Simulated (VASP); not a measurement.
# CoO, projections on local functions: which settings are enough?

CoO, Fm-3m (no. 225), 2 atoms in the cell. PBEsol, projections on local functions; PAW potentials Co, O (PBE set). VASP 6.6.1.

Wanted: filling of the local functions (per spin) within 0.005.

POSCAR:
```
CoO
1.0
    0.0000000000      2.1315000000      2.1315000000
    2.1315000000      0.0000000000      2.1315000000
    2.1315000000      2.1315000000      0.0000000000
Co O
1 1
Direct
    0.0000000000      0.0000000000      0.0000000000
    0.5000000000      0.5000000000      0.5000000000
```

The series start from Cutoff ENCUT (eV): 500; k mesh: 8 × 8 × 8. Each series keeps the choices made before it, and each single choice may use up half of a tolerance. Times cover all steps of a run.

## Cutoff ENCUT (eV)

| Cutoff ENCUT (eV) | Filling of the local functions (per spin), largest deviation | Time (s) |
|---|---|---|
| 250 | 0.0342 | 11 |
| 300 | 0.0273 | 12 |
| 350 | 0.0268 | 12 |
| 400 | 0.0176 | 16 |
| 500 | 0.0082 | 17 |
| 600 | 0.0033 | 21 |
| 750 (reference) | 0.0000 | 30 |

Chosen: 750; the next looser run is off by more than half of the tolerance, so convergence isn't shown beyond this value.

## k mesh

| k mesh | Filling of the local functions (per spin), largest deviation | Time (s) |
|---|---|---|
| 4 × 4 × 4 | 0.0715 | 15 |
| 5 × 5 × 5 | 0.0076 | 14 |
| 6 × 6 × 6 | 0.0190 | 23 |
| 8 × 8 × 8 | 0.0051 | 30 |
| 10 × 10 × 10 (reference) | 0.0000 | 43 |

Chosen: 10 × 10 × 10; the next looser run is off by more than half of the tolerance, so convergence isn't shown beyond this value.

The chosen settings are those of the reference run.

## The input

INCAR.step1:
```
PREC     = Accurate       # precision mode
ENCUT    = 750            # plane-wave cutoff, eV
EDIFF    = 1E-6           # SCF threshold, eV
ISMEAR   = 0              # smearing method
SIGMA    = 0.05           # smearing width, eV
LASPH    = True           # aspherical terms in the spheres
LREAL    = False          # projectors in reciprocal space
ALGO     = Normal         # electronic algorithm
NELM     = 120            # most SCF steps
LWAVE    = True           # write WAVECAR
LCHARG   = False          # write CHGCAR
NBANDS   = 22             # bands
KPAR     = 2            
GGA      = PS             # functional
ISPIN    = 2              # spin polarisation
MAGMOM   = 2 0            # initial moments
LMAXMIX  = 4              # l up to which the mixer works
```

INCAR.step2:
```
PREC = Accurate
ENCUT = 750
EDIFF = 1E-6
ISMEAR = 0
SIGMA = 0.05
LASPH = T
LREAL = F
ALGO = None
NELM = 1
LCHARG = F
NBANDS = 22
GGA = PS
ISPIN = 2
MAGMOM = 2 0
LMAXMIX = 4
ISTART = 1
LWAVE = F
LOCPROJ = "1 : s : Pr
1 : p : Pr
1 : d : Pr
2 : s : Pr
2 : p : Pr"
```

INCAR.step3:
```
PREC = Accurate
ENCUT = 750
EDIFF = 1E-6
ISMEAR = 0
SIGMA = 0.05
LASPH = T
LREAL = F
ALGO = None
NELM = 1
LCHARG = F
NBANDS = 22
GGA = PS
ISPIN = 2
MAGMOM = 2 0
LMAXMIX = 4
ISTART = 1
LWAVE = F
LOCPROJ = "1 : s : Hy 1 2.0
1 : p : Hy 1 2.0
1 : d : Hy 1 2.0
2 : s : Hy 1 2.0
2 : p : Hy 1 2.0"
```

KPOINTS:
```
Automatic mesh
0
Gamma
  10 10 10
  0 0 0
```

Commands (each step's output is kept before the next begins):
```
cat potpaw_PBE.64/Co/POTCAR potpaw_PBE.64/O/POTCAR > POTCAR
cp INCAR.step1 INCAR
mpirun -np 2 vasp_std > vasp.out
cp INCAR.step2 INCAR
mpirun -np 1 vasp_std > vasp.out
cp INCAR.step3 INCAR
mpirun -np 1 vasp_std > vasp.out
```

Limits: VASP refuses the step with PAW projectors here (LPRJ_READER: function: 2 no projector for highest valence state with L=1 on species 1), and the others go on without it; the functions overlap and don't span all filled states, so the fillings needn't add up to the electrons; the moments start parallel and no Hubbard U is used, which isn't the ground state of many such compounds.

The chosen input took VASP 6.6.1 43 s on 2 cores (Intel Xeon Platinum 8488C (Sapphire Rapids)), a shared host.
